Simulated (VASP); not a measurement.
# SiBi with LDA: from relaxation to properties, part 4 of 4

What structure does SiBi take at this level, and what are its properties? The cell is invented: it takes the structure of COD entry 9008612, CeN (space group 225 there), with all of its atoms replaced by other elements, volume scaled by an estimate. It may not be a known or stable phase. Left out of this account: 1 further run (elastic: elastic constants of a metal on too coarse a mesh).

VASP 6.6.1, plane waves and PAW; the level of theory is named at each step.

Still holding for the runs below: This run has no spin polarisation. Its electron count is odd, so without a moment it is a metal by construction. The k-mesh is coarse for a metal.

So far. Step 7 (Density of states (LDA)): The finer mesh and the other smearing move the Fermi level by -0.06 eV from the 7×7×7 run, one measure of the sampling error in the zero of the bands above. Of the states within 0.3 eV of the Fermi level, the largest shares in the PAW spheres are Bi p 21 %, Si p 15 % and Si s 5 %. The rest lies in smaller channels or between the spheres. Step 8 (Optical spectrum (LDA)): At these settings, which differ from those of the relaxation, the cell is under a pressure of 0.4 GPa.

### 9. Starting orbitals for the hybrid

This step: PBE; plane waves and PAW (Bi_d, Si); invented cell (VASP 6.6.1).

A hybrid converges badly from random orbitals, so a cheap semilocal run writes a WAVECAR on the same mesh first.

File INCAR:

```
SYSTEM = SiBi
PREC = Accurate
ENCUT = 400
EDIFF = 1E-05
NELM = 100
ISMEAR = -1
SIGMA = 0.05
LREAL = .FALSE.
ALGO = Normal
GGA = PE
LORBIT = 11
LWAVE = .TRUE.
LCHARG = .FALSE.
```

File POSCAR:

```
SiBi
1.0
    0.0000000000      2.8777871186      2.8777871186
    2.8777871186      0.0000000000      2.8777871186
    2.8777871186      2.8777871186      0.0000000000
Bi Si
1 1
Direct
    0.5000000000      0.5000000000      0.5000000000
    0.0000000000      0.0000000000      0.0000000000
```

File KPOINTS:

```
Automatic mesh
0
Gamma
4 4 4
0 0 0
```

The projector-augmented-wave data sets are Bi_d and Si (LDA family, release 64).

On the command line:

```bash
$ mpirun -np 1 vasp_std
```

What it wrote:

```text
[banner, memory and clock lines left out]
running    1 mpi-ranks, on    1 nodes
 distrk:  each k-point on    1 cores,    1 groups
 distr:  one band on    1 cores,    1 groups

 POSCAR found type information on POSCAR BiSi
 POSCAR found :  2 types and       2 ions
|                                                                             |
|               ----> ADVICE to this user running VASP <----                  |
|                                                                             |
|     You enforced a specific xc type in the INCAR file but a different       |
|     [... a line on the potential file left out ...]
|     I HOPE YOU KNOW WHAT YOU ARE DOING!                                     |
|                                                                             |

 LDA part: xc-table for (Slater+PW92), standard interpolation
 POSCAR, INCAR and KPOINTS ok, starting setup
 FFT: planning ... GRIDC
 FFT: planning ... GRID_SOFT
 FFT: planning ... GRID
 WAVECAR not read
 entering main loop
       N       E                     dE             d eps       ncg     rms          rms(c)
DAV:   1     0.126225596039E+03    0.12623E+03   -0.83549E+03   208   0.126E+03
DAV:   2    -0.979876933126E+00   -0.12721E+03   -0.12347E+03   218   0.344E+02
DAV:   3    -0.822568939013E+01   -0.72458E+01   -0.71437E+01   273   0.900E+01
DAV:   4    -0.840588960234E+01   -0.18020E+00   -0.18017E+00   283   0.155E+01
DAV:   5    -0.840873159838E+01   -0.28420E-02   -0.28419E-02   279   0.153E+00    0.278E+00
DAV:   6    -0.837377892616E+01    0.34953E-01   -0.94991E-02   243   0.245E+00    0.163E+00
DAV:   7    -0.837340160390E+01    0.37732E-03   -0.24386E-02   263   0.959E-01    0.521E-01
DAV:   8    -0.837374985428E+01   -0.34825E-03   -0.42326E-03   243   0.662E-01    0.726E-02
DAV:   9    -0.837372066088E+01    0.29193E-04   -0.64388E-04   258   0.286E-01    0.549E-02
DAV:  10    -0.837372493600E+01   -0.42751E-05   -0.74707E-05   228   0.609E-02
   1 F= -.83737249E+01 E0= -.83649611E+01  d E =-.175276E-01
 writing wavefunctions
```

The job ended after 3.8 s (1 MPI rank of Intel Xeon 6975P-C (Granite Rapids), shared host; peak memory 0.15 GiB).

Parts of OUTCAR (step 9):

```text
   k-points           NKPTS =      8   k-points in BZ     NKDIM =      8   number of bands    NBANDS=     13

   NELECT =      19.0000    total number of electrons

 E-fermi :   7.9582

 k-point     1 :       0.0000    0.0000    0.0000
  band No.  band energies     occupation
    ...
      6      -5.5036      2.00000
      7       5.4075      2.00000
      8       7.2695      2.00000
      9       7.2695      2.00000
     10       7.2695      2.00000
     11      12.9742      0.00000
     12      12.9743      0.00000
     13      12.9744      0.00000

  Total        1.1441623      1.1441623      1.1441623      0.0000000      0.0000000     -0.0000000
  in kB       38.4584898     38.4584898     38.4584898      0.0000000      0.0000000     -0.0000000
  external PRESSURE =      38.4584898 kB  Pullay stress =       0.0000000 kB

  FREE ENERGIE OF THE ION-ELECTRON SYSTEM (eV)
  ---------------------------------------------------
  free  energy   TOTEN  =        -8.3737249360 eV

  energy  without entropy=       -8.3561973139  energy(sigma->0) =       -8.36496112

[... 7 parts as in an earlier step ...]

[... 10 further parts left out ...]
```

The PAW data sets were made with LDA, a small mismatch for this functional. At this level the cell is under a pressure of 3.8 GPa, so at these settings it is away from equilibrium.

This step gave:

```yaml
scf_cycles: 10
bands: 13
irreducible_k_points: 8
free_energy_toten: -8.374 eV
energy_at_zero_smearing: -8.365 eV
fermi_energy: 7.958 eV
pressure: 3.846 GPa
```

### 10. Band structure (HSE06)

This step: HSE06; plane waves and PAW (Bi_d, Si); invented cell (VASP 6.6.1).

HSE06 mixes in a quarter of exact exchange at short range, at far higher cost; in semiconductors this cures much of the gap error, while metals seldom gain.

File INCAR:

```
SYSTEM = SiBi
PREC = Accurate
ENCUT = 400
EDIFF = 1E-06
NELM = 100
ISMEAR = -1
SIGMA = 0.05
LREAL = .FALSE.
ALGO = Normal
LHFCALC = .TRUE.
AEXX = 0.25
GGA = PE
HFSCREEN = 0.2
LASPH = .TRUE.
PRECFOCK = Fast
LORBIT = 11
LWAVE = .FALSE.
LCHARG = .FALSE.
```

POSCAR is that of step 9.

KPOINTS is that of step 9.

File KPOINTS_OPT:

```
Line mode
10
Line-mode
Reciprocal
  0.00000000   0.00000000   0.00000000 GAMMA
  0.50000000   0.00000000   0.50000000 X

  0.50000000   0.00000000   0.50000000 X
  0.50000000   0.25000000   0.75000000 W

  0.50000000   0.25000000   0.75000000 W
  0.37500000   0.37500000   0.75000000 K

  0.37500000   0.37500000   0.75000000 K
  0.00000000   0.00000000   0.00000000 GAMMA

  0.00000000   0.00000000   0.00000000 GAMMA
  0.50000000   0.50000000   0.50000000 L

  0.50000000   0.50000000   0.50000000 L
  0.62500000   0.25000000   0.62500000 U

  0.62500000   0.25000000   0.62500000 U
  0.50000000   0.25000000   0.75000000 W

  0.50000000   0.25000000   0.75000000 W
  0.50000000   0.50000000   0.50000000 L

  0.50000000   0.50000000   0.50000000 L
  0.37500000   0.37500000   0.75000000 K

  0.62500000   0.25000000   0.62500000 U
  0.50000000   0.00000000   0.50000000 X
```

The WAVECAR or CHGCAR of an earlier step is read.

On the command line:

```bash
$ mpirun -np 1 vasp_std
```

What it wrote:

```text
[banner, memory and clock lines left out]
running    1 mpi-ranks, on    1 nodes
 distrk:  each k-point on    1 cores,    1 groups
 distr:  one band on    1 cores,    1 groups

 POSCAR found type information on POSCAR BiSi
 POSCAR found :  2 types and       2 ions
 [... a notice as in an earlier step ...]

 LDA part: xc-table for (Slater+PW92), standard interpolation
 found WAVECAR, reading the header
 POSCAR, INCAR and KPOINTS ok, starting setup
 FFT: planning ... GRIDC
 FFT: planning ... GRID_SOFT
 FFT: planning ... GRID
 reading WAVECAR
 the WAVECAR file was read successfully
 initial charge from wavefunction
 entering main loop
       N       E                     dE             d eps       ncg     rms          rms(c)
DAV:   1    -0.984940538667E+01   -0.98494E+01   -0.42588E-01   258   0.716E+00    0.237E+00
DAV:   2    -0.985036459406E+01   -0.95921E-03   -0.15674E-02   239   0.886E-01    0.150E+00
DAV:   3    -0.984925612536E+01    0.11085E-02   -0.51107E-03   233   0.430E-01    0.845E-01
DAV:   4    -0.984959682551E+01   -0.34070E-03   -0.12391E-03   223   0.180E-01    0.456E-01
DAV:   5    -0.984967896028E+01   -0.82135E-04   -0.10136E-04   277   0.137E-01    0.259E-01
DAV:   6    -0.984966790982E+01    0.11050E-04   -0.43585E-05   248   0.799E-02    0.152E-01
DAV:   7    -0.984967235959E+01   -0.44498E-05   -0.23765E-05   248   0.332E-02    0.877E-02
DAV:   8    -0.984967827359E+01   -0.59140E-05   -0.35015E-06   187   0.121E-02    0.505E-02
DAV:   9    -0.984968016935E+01   -0.18958E-05   -0.54503E-07   132   0.894E-03    0.289E-02
DAV:  10    -0.984968095742E+01   -0.78807E-06   -0.55615E-07   124   0.581E-03
   1 F= -.98496810E+01 E0= -.98402281E+01  d E =-.189057E-01
 Start KPOINTS_OPT (optional k-point list driver)
k-point batch [1-8\100]
       N       E                     dE             ncg
DAV:   1     0.111933632631E+03   -0.16350E+04      208
DAV:   2    -0.112220034575E+04   -0.12341E+04      208
DAV:   3    -0.120751785341E+04   -0.85318E+02      258
DAV:   4    -0.121159591107E+04   -0.40781E+01      276
DAV:   5    -0.121172327012E+04   -0.12736E+00      292
DAV:   6    -0.121172771974E+04   -0.44496E-02      303
DAV:   7    -0.121172779850E+04   -0.78758E-04      272
DAV:   8    -0.121172779983E+04   -0.13325E-05      189
DAV:   9    -0.121172779994E+04   -0.10280E-06      184
[...]
k-point batch [97-100\100]
       N       E                     dE             ncg
DAV:   1     0.235613801921E+04   -0.25126E+04      104
DAV:   2     0.175081667392E+04   -0.60532E+03      109
DAV:   3     0.171367973300E+04   -0.37137E+02      139
DAV:   4     0.171267885547E+04   -0.10009E+01      142
DAV:   5     0.171265014453E+04   -0.28711E-01      137
DAV:   6     0.171264895201E+04   -0.11925E-02      163
DAV:   7     0.171264893653E+04   -0.15479E-04      132
DAV:   8     0.171264893641E+04   -0.12788E-06      102
```

Wall time 14 min (1 MPI rank); peak memory 0.26 GiB.

Parts of OUTCAR (step 10):

```text
   k-points           NKPTS =      8   k-points in BZ     NKDIM =     64   number of bands    NBANDS=     13

   NELECT =      19.0000    total number of electrons

  exchange ACFDT corr.  =         0.00000000  see jH, gK, PRB 81, 115126

 E-fermi :   7.9009

 k-point     1 :       0.0000    0.0000    0.0000
  band No.  band energies     occupation
    ...
      6      -7.1437      2.00000
      7       5.2387      2.00000
      8       6.9373      2.00000
      9       6.9373      2.00000
     10       6.9373      2.00000
     11      13.5242      0.00000
     12      13.5242      0.00000
     13      13.5242      0.00000

 POSITION                                       TOTAL-FORCE (eV/Angst)
 -----------------------------------------------------------------------------------
      2.87779      2.87779      2.87779        -0.000000      0.000000     -0.000000
      0.00000      0.00000      0.00000         0.000000     -0.000000      0.000000
 -----------------------------------------------------------------------------------
    total drift:                               -0.000001     -0.000002     -0.000002

  FREE ENERGIE OF THE ION-ELECTRON SYSTEM (eV)
  ---------------------------------------------------
  free  energy   TOTEN  =        -9.8496809574 eV

  energy  without entropy=       -9.8307753012  energy(sigma->0) =       -9.84022813

[... 7 parts as in an earlier step ...]

[... 9 further parts left out ...]
```

The k-mesh is coarse for exact exchange; levels may shift by about 0.1 eV on a finer one.

This step gave:

```yaml
free_energy_toten: -9.850 eV
energy_at_zero_smearing: -9.840 eV
fermi_energy: 7.901 eV
```

Electronic bands along the path, in eV, zero at the Fermi level; # counts the bands kept:

```tsv
point	#1	#2	#3	#4	#5
Γ	-2.66	-0.96	-0.96	-0.96	5.63
0.56 of the way	-6.12	-2.83	-2.83	-2.29	3.43
X	-6.68	-6.55	-3.72	-3.72	2.62
0.44 of the way	-7.47	-6.44	-4.26	-2.13	3.52
W	-8.33	-5.53	-5.53	1.52	1.77
0.44 of the way	-8.38	-5.90	-4.61	-0.15	3.39
K	-8.44	-6.07	-2.97	-2.14	4.80
0.56 of the way	-6.62	-2.89	0.40	1.33	1.77
Γ	-2.66	-0.96	-0.96	-0.96	5.65
0.56 of the way	-7.18	-0.72	-0.72	0.99	2.46
L	-9.92	0.03	0.03	0.61	0.61
0.44 of the way	-9.56	-3.24	-1.57	-0.64	2.66
U	-8.44	-6.07	-2.97	-2.14	4.80
0.56 of the way	-8.38	-5.90	-4.61	-0.15	3.39
W	-8.33	-5.53	-5.53	1.52	1.77
0.44 of the way	-9.20	-4.05	-3.72	1.22	1.23
L	-9.92	0.03	0.03	0.61	0.61
0.44 of the way	-9.56	-3.24	-1.57	-0.64	2.66
K	-8.44	-6.07	-2.97	-2.14	4.80
jump to U	-8.44	-6.07	-2.97	-2.14	4.80
0.44 of the way	-7.43	-6.49	-3.49	-3.02	3.37
X	-6.68	-6.55	-3.72	-3.72	2.62
```

Of the projections kept (Bi, Si), the largest for each band there; the rest of the weight can lie on other orbitals:

```tsv
point	#1	#2	#3	#4	#5
Γ	Si 0.52	Bi 0.58	Bi 0.58	Bi 0.58	Bi 0.67
X	Bi 0.68	Si 0.72	Bi 0.64	Bi 0.64	Bi 1.00
W	Si 0.83	Bi 0.67	Bi 0.67	Si 0.73	Bi 0.81
K	Si 0.78	Bi 0.68	Bi 0.66	Bi 0.54	Si 0.55
Γ	Si 0.52	Bi 0.58	Bi 0.58	Bi 0.58	Bi 0.68
L	Si 0.72	Bi 1.00	Bi 1.00	Si 0.83	Si 0.83
```

The electronic bands as a text plot (rows in eV, shown from -8.0 to 5.6 only):

```
    5.4 |                         **
    4.8 |*              **       *  *         **             *
    4.2 |           *     *                     *           * *
    3.7 |   **     *   *        *            *
    3.1 | *   **  *        *         *           *         *   *
    2.5 |  *    **   *         *      *     *                   *
    2.0 |             *     * *        *   *      *       *
    1.4 |             *      ***       **         ****   *
    0.8 | **         *       *       **  **          ****
    0.2 |                   *** *   *     *      *      **
   -0.3 |*             *       * * *   *****              *
   -0.9 |*  *       *      **   *******    **   *        ***
   -1.5 | *             * **    *           **         * *  *
   -2.0 |  * *     *     *     *             ***      *    * *
   -2.6 |   **            *       *        *  *       *   * ***
   -3.2 |*    *   *      *    *  * *        *  *     *        **
   -3.7 |     *****     *    *                  *              **
   -4.3 | *        *        *   *   *               *      *
   -4.9 |  *   *    *  *   *                 *   * **
   -5.4 |   *        **   *    *                  *         *
   -6.0 |    *  *   ** ***           *        ****           *
   -6.6 |     ******          *                               ***
   -7.1 |         *                   *                        *
   -7.7 |          **        *                                *
         Γ       X    W  K        Γ      L     U  W     L   K|U X
```

There is no gap at this level.

### 11. Self-consistent run (LDA), changed input

This step: LDA; plane waves and PAW (Bi_d, Si); invented cell (VASP 6.6.1).

A single point gives energy, forces and stress at these settings. Some settings are moved from the usual, to see what they do.

File INCAR:

```
SYSTEM = SiBi
PREC = Accurate
ENCUT = 600
EDIFF = 1E-06
NELM = 100
ISMEAR = -1
SIGMA = 0.05
LREAL = .FALSE.
ALGO = Normal
GGA = CA
LORBIT = 11
LWAVE = .FALSE.
LCHARG = .FALSE.
ISIF = 2
ISYM = 1
```

POSCAR is that of step 10.

File KPOINTS:

```
Automatic mesh
0
Gamma
7 7 7
0 0 0
```

On the command line:

```bash
$ mpirun -np 1 vasp_std
```

What it wrote:

```text
[... set-up lines as in an earlier step ...]
 entering main loop
       N       E                     dE             d eps       ncg     rms          rms(c)
DAV:   1     0.141466279738E+03    0.14147E+03   -0.10585E+04   520   0.167E+03
DAV:   2    -0.412296017892E+00   -0.14188E+03   -0.13963E+03   550   0.400E+02
DAV:   3    -0.959286409316E+01   -0.91806E+01   -0.89682E+01   655   0.101E+02
DAV:   4    -0.982396728565E+01   -0.23110E+00   -0.23082E+00   691   0.172E+01
DAV:   5    -0.983001990543E+01   -0.60526E-02   -0.60521E-02   708   0.245E+00    0.213E+00
DAV:   6    -0.977738151628E+01    0.52638E-01   -0.11299E-01   660   0.369E+00    0.121E+00
DAV:   7    -0.976997026959E+01    0.74112E-02   -0.28978E-02   655   0.156E+00    0.426E-01
DAV:   8    -0.976874291851E+01    0.12274E-02   -0.30416E-03   636   0.604E-01    0.367E-02
DAV:   9    -0.976872202728E+01    0.20891E-04   -0.21627E-04   653   0.158E-01    0.303E-02
DAV:  10    -0.976872500470E+01   -0.29774E-05   -0.15119E-05   636   0.315E-02    0.765E-03
DAV:  11    -0.976872390553E+01    0.10992E-05   -0.41226E-06   590   0.225E-02    0.134E-03
DAV:  12    -0.976872393206E+01   -0.26528E-07   -0.26215E-07   300   0.353E-03
   1 F= -.97687239E+01 E0= -.97659778E+01  d E =-.549219E-02
```

The job ended after 14 s (1 MPI rank; peak memory 0.17 GiB).

From OUTCAR (step 11):

```text
   ENCUT  =  600.0 eV  44.10 Ry    6.64 a.u.   8.13  8.13  8.13*2*pi/ulx,y,z

   NELECT =      19.0000    total number of electrons

 E-fermi :   7.7537

 k-point     1 :       0.0000    0.0000    0.0000
  band No.  band energies     occupation
    ...
      6      -5.7811      2.00000
      7       5.1310      2.00000
      8       7.0212      2.00000
      9       7.0212      2.00000
     10       7.0212      2.00000
     11      12.6711      0.00000
     12      12.6711      0.00000
     13      12.6711      0.00000

  Total        0.0468713      0.0468713      0.0468713      0.0000000      0.0000000      0.0000000
  in kB        1.5754752      1.5754752      1.5754752      0.0000000      0.0000000      0.0000000
  external PRESSURE =       1.5754752 kB  Pullay stress =       0.0000000 kB

  FREE ENERGIE OF THE ION-ELECTRON SYSTEM (eV)
  ---------------------------------------------------
  free  energy   TOTEN  =        -9.7687239321 eV

  energy  without entropy=       -9.7632317443  energy(sigma->0) =       -9.76597784

[... 6 parts as in an earlier step ...]

[... 11 further parts left out ...]
```

This step gave:

| Item | Value |
| --- | --- |
| SCF cycles | 12 |
| irreducible k-points | 20 |
| free energy (TOTEN) | -9.769 eV |
| energy at zero smearing | -9.766 eV |
| Fermi energy | 7.754 eV |
| pressure | 0.1575 GPa |

Against the sound run “Single point with fields (LDA)”, the energy at zero smearing moves by -0.2 meV an atom, the pressure by +0.07 GPa and the Fermi level by -0.00 eV.

### 12. What came out

- relaxed volume: 23.83 Å³/atom
- relaxed conventional cell a, b, c: 5.756, 5.756, 5.756 Å
- space group after relaxing, within 0.02 Å: Fm-3m (No. 225)
- band gap: none, a metal
- DOS at the Fermi level: 1.08 states/eV/cell
- band gap (HSE06): none, a metal

**Reading.** With LDA, SiBi relaxes to 23.83 Å³/atom in space group Fm-3m (held by the symmetry of the run) and comes out as a metal. Band structure (LDA): Of the bands kept, 3 cross the Fermi level on this path. Band structure (HSE06): Of the bands kept, 3 cross the Fermi level on this path. The other levels ran on the cell relaxed with LDA, and without spin-orbit coupling unless named. Spin-orbit coupling is left out, and with elements this heavy it would split and shift bands near the Fermi level. The k-sampling is coarse for a metal, so the Fermi level, pressures and the shape of the cell carry errors. With an odd electron count and no spin the cell is a metal by construction. No search among competing phases was made. All values are for a static lattice at zero temperature.

[Lines on the potential files, build, host, timing and source positions are cut from VASP's logs without a mark.]

[Logs are printed without paths, hosts, clocks, repeated set-up lines and the standing remarks that a program may print on its own settings, such as how far it seeks lower states.]

[Hosts, paths, dates, database ids (printed as entryN), source tags and the programs' standing remarks are cut or masked in the printed files.]

[A measured line is paired with the nearest computed mode of its activity, which favours agreement.]

[In band tables of VASP the shares of atoms and orbitals are scaled to a sum of 1 inside the atoms' spheres.]
